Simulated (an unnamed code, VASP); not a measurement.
# CsCl: VASP beside the unnamed code, part 2 of 2

Aim: how closely do two programs agree when they are given the same cell, functional and k mesh?  The cell comes out of the VASP series on this material, whose earlier steps may have relaxed, scaled or displaced it; both programs get it as it stands.

VASP 6.6.1 and the unnamed code.

So far. Step 4 (Side by side): The walks stopped with -0.03 GPa left in the unnamed code and -0.01 GPa in VASP; each walk ends within a tolerance, so the volume difference is uncertain by about these residues over the bulk modulus, most in soft cells.

### Step 5. VASP: relaxation of cell and atoms, r2SCAN with rVV10

Level of this step: r2SCAN with rVV10; plane waves and PAW (Cs_sv, Cl) (VASP).

The relaxed volume is the usual yardstick between codes: its relative difference is about their pressure difference at one cell divided by the bulk modulus. The cell compared in this pair holds 68.41 Å³, against 62.76 Å³ for the pair before.

Contents of INCAR:

```
SYSTEM = CsCl
PREC = Accurate
ENCUT = 450
EDIFF = 1E-06
NELM = 100
ISMEAR = 0
SIGMA = 0.03
LREAL = .FALSE.
ALGO = Normal
METAGGA = R2SCAN
LUSE_VDW = .TRUE.
IVDW_NL = 2
BPARAM = 11.95
CPARAM = 0.0093
LASPH = .TRUE.
NBANDS = 14
LORBIT = 11
LWAVE = .FALSE.
LCHARG = .FALSE.
KPAR = 4
IBRION = 2
NSW = 50
ISIF = 3
EDIFFG = -0.006
```

Contents of POSCAR:

```
CsCl
1.0
    4.0898181127      0.0000000000      0.0000000000
    0.0000000000      4.0898181127      0.0000000000
    0.0000000000      0.0000000000      4.0898181127
Cs Cl
1 1
Direct
    0.0000000000      0.0000000000      0.0000000000
    0.5000000000      0.5000000000      0.5000000000
```

Contents of KPOINTS:

```
Automatic mesh
0
Gamma
6 6 6
0 0 0
```

Potentials, in the order of the species: Cs_sv and Cl (PBE family, release 64).

Run with:

```bash
mpirun -np 4 vasp_std
```

Numbers of over 12 decimals in the logs are rounded to 6 here.

What it wrote:

```text
[banner, memory and clock lines left out]
running    4 mpi-ranks, on    1 nodes
[...]
|                                                                             |
|               ----> ADVICE to this user running VASP <----                  |
|                                                                             |
|     You have switched on vdW-DFT.                                           |
|     This routine was written and supplied by Jiri Klimes. We recommend      |
|     that you carefully read and cite the following publications:            |
|       J. Klimes, D.R. Bowler, A. Michelides                                 |
|          J. Phys.: Cond Matt. 22 022201 (2010)                              |
|       J. Klimes, D.R. Bowler, A. Michelides                                 |
|          Phys. Rev. B. 83, 195131 (2011)                                    |
|     and references therein.                                                 |
|                                                                             |

[...]
Total rVV10 correction in eV:      0.5573205    20.7097706
Total rVV10 correction in eV:      0.5573205    20.7097706
Total rVV10 correction in eV:      0.5573205    20.7097706
DAV:   4    -0.349571695167E+02   -0.14973E-05   -0.13030E-06   616   0.813E-03    0.236E-03
Total rVV10 correction in eV:      0.5573094    20.7097706
Total rVV10 correction in eV:      0.5573094    20.7097706
Total rVV10 correction in eV:      0.5573094    20.7097706
Total rVV10 correction in eV:      0.5573094    20.7097706
DAV:   5    -0.349571701846E+02   -0.66788E-06   -0.12387E-07   280   0.250E-03
Total rVV10 correction in eV:      0.5573062    20.7097706
Total rVV10 correction in eV:      0.5573062    20.7097706
Total rVV10 correction in eV:      0.5573062    20.7097706
Total rVV10 correction in eV:      0.5573062    20.7097706
Total rVV10 correction in eV:      0.5573061    20.7097706
Total rVV10 correction in eV:      0.5573061    20.7097706
Total rVV10 correction in eV:      0.5573061    20.7097706
Total rVV10 correction in eV:      0.5573061    20.7097706
   2 F= -.34957170E+02 E0= -.34957170E+02  d E =-.610322E-05
 trial-energy change:   -0.000006  1 .order   -0.000007   -0.000011   -0.000002
 step:   1.2673(harm=  1.2673)  dis= 0.00000  next Energy=   -34.957171 (dE=-0.719E-05)
 reached required accuracy - stopping structural energy minimisation
```

From OUTCAR (step 5):

```text
  Total       -0.0026409     -0.0026409     -0.0026409      0.0000000      0.0000000     -0.0000000
  in kB       -0.0619067     -0.0619067     -0.0619067      0.0000000      0.0000000     -0.0000000
  external PRESSURE =      -0.0619067 kB  Pullay stress =       0.0000000 kB

 POSITION                                       TOTAL-FORCE (eV/Angst)
 -----------------------------------------------------------------------------------
      0.00000      0.00000      0.00000         0.000000      0.000000      0.000000
      2.04429      2.04429      2.04429        -0.000000     -0.000000      0.000000
 -----------------------------------------------------------------------------------
    total drift:                                0.000000      0.000000      0.000000

  FREE ENERGIE OF THE ION-ELECTRON SYSTEM (eV)
  ---------------------------------------------------
  free  energy   TOTEN  =       -34.9571701846 eV

  energy  without entropy=      -34.9571701846  energy(sigma->0) =      -34.95717018

[... 2 parts as in an earlier step ...]

[... 2 further parts left out ...]
[key lines of the parts left out:]
E-fermi :  -0.3398
```

### Step 6. The unnamed code: relaxation of cell and atoms, r2SCAN with rVV10

The same cell, functional, mesh and smearing now go to the unnamed code, which takes its cutoff from its data sets.

The cell comes out of the VASP series on this material, whose earlier steps may have relaxed, scaled or displaced it; both programs get it as it stands.

Contents of input.yaml:

```yaml
crystal:
  lattice:
    - [4.0898181127, 0.0, 0.0]
    - [0.0, 4.0898181127, 0.0]
    - [0.0, 0.0, 4.0898181127]
  atoms:
    - { symbol: Cs, position: [0.0, 0.0, 0.0] }
    - { symbol: Cl, position: [0.5, 0.5, 0.5] }
hamiltonian:
  xc: r2scan
  pseudopotentials: { kind: paw }
  dispersion: rvv10
kpoints:
  mp_grid: { grid: [6, 6, 6] }
scf:
  occupations: { method: gaussian, width: 0.03 }
relax:
  f_tol: 0.01
  max_steps: 60
  cell: { stress_tol: 0.05 }
output:
  forces: true
  stress: true
```

Run with:

```bash
dft run input.yaml --threads 4 --pin off --max-ram 9216MiB --backend cpu --events-out ev --progress --plain --runs-dir out
```

What it wrote:

```text
[...]
Crystal: 2 atoms, lattice volume = 68.409 Å³
Basis set: ecut = 500 eV, 1743 PW (Γ), exchange–correlation on 144×144×144 points (64 copies of the dense FFT grid, shifted against one another)
Bands: 12, of which v1, the nominal top of the filled ones, is band 8 counted from 1 (7 counted from 0)
Symmetry: 48 space group operations
[...]
k-points: 20 of 216
[...]
-0.035574       0.000000       0.000000
        0.000000      -0.035574       0.000000
        0.000000       0.000000      -0.035574
  P = ⅓ Tr σ = -0.0356 GPa (-0.356 kbar)
--- Relaxed structure (2 steps of the walk, 2 accepted, 1 SCFs on fresh bases) ---
[...]
cell:  # Å, volume = 68.2784 Å³
    - [4.087219, 0, 0]
    - [0, 4.087219, 0.0]
    - [0, 0.0, 4.087219]
  atoms:
    - { symbol: Cs, position: [0, 0, 0] }
    - { symbol: Cl, position: [0.5, 0.5, 0.5] }
[key lines of the parts left out:]
SCF converged after 4 iterations
Free energy (F): -6771.124022 eV
Fermi energy:    5.761755 eV
```

The job ended after 7.5 s (4 threads of Arm Neoverse N1, shared host; peak memory 0.56 GiB).

### Step 7. Differences

What differs besides the data sets and the points named for the pairs above, as far as they apply: VASP keeps PBE cores, the unnamed code makes them for the functional; the cutoff is 500 eV in the unnamed code and 450 eV in VASP. Total energies have different zeros and are not compared.

The two programs side by side:

```
                                         quantity  unnamed  VASP  difference
                                      volume (Å³)   68.28  68.35     -0.10 %
edge a after relaxation, in the typed setting (Å)   4.087  4.089     -0.03 %
```

The walks stopped with -0.04 GPa left in the unnamed code and -0.01 GPa in VASP; each walk ends within a tolerance, so the volume difference is uncertain by about these residues over the bulk modulus, most in soft cells.

### Step 8. What came out

- difference in volume (relaxation of cell and atoms, LDA): -0.20 %
- difference in volume (relaxation of cell and atoms, r2SCAN with rVV10): -0.10 %

In words: The difference in volume is -0.20 % (relaxation of cell and atoms, LDA), within the 1.2 % picked in this series as the mark of a large difference, as far as the stopping tolerances let one tell. How closely two codes agree says nothing of how well the functional describes the real material.

[Lines on the potential files, build, host, timing and source positions are cut from VASP's logs without a mark.]

[Logs are printed without paths, hosts, clocks, repeated set-up lines and the standing remarks that a program may print on its own settings, such as how far it seeks lower states.]

[Hosts, paths, dates, database ids (printed as entryN), source tags and the programs' standing remarks are cut or masked in the printed files.]
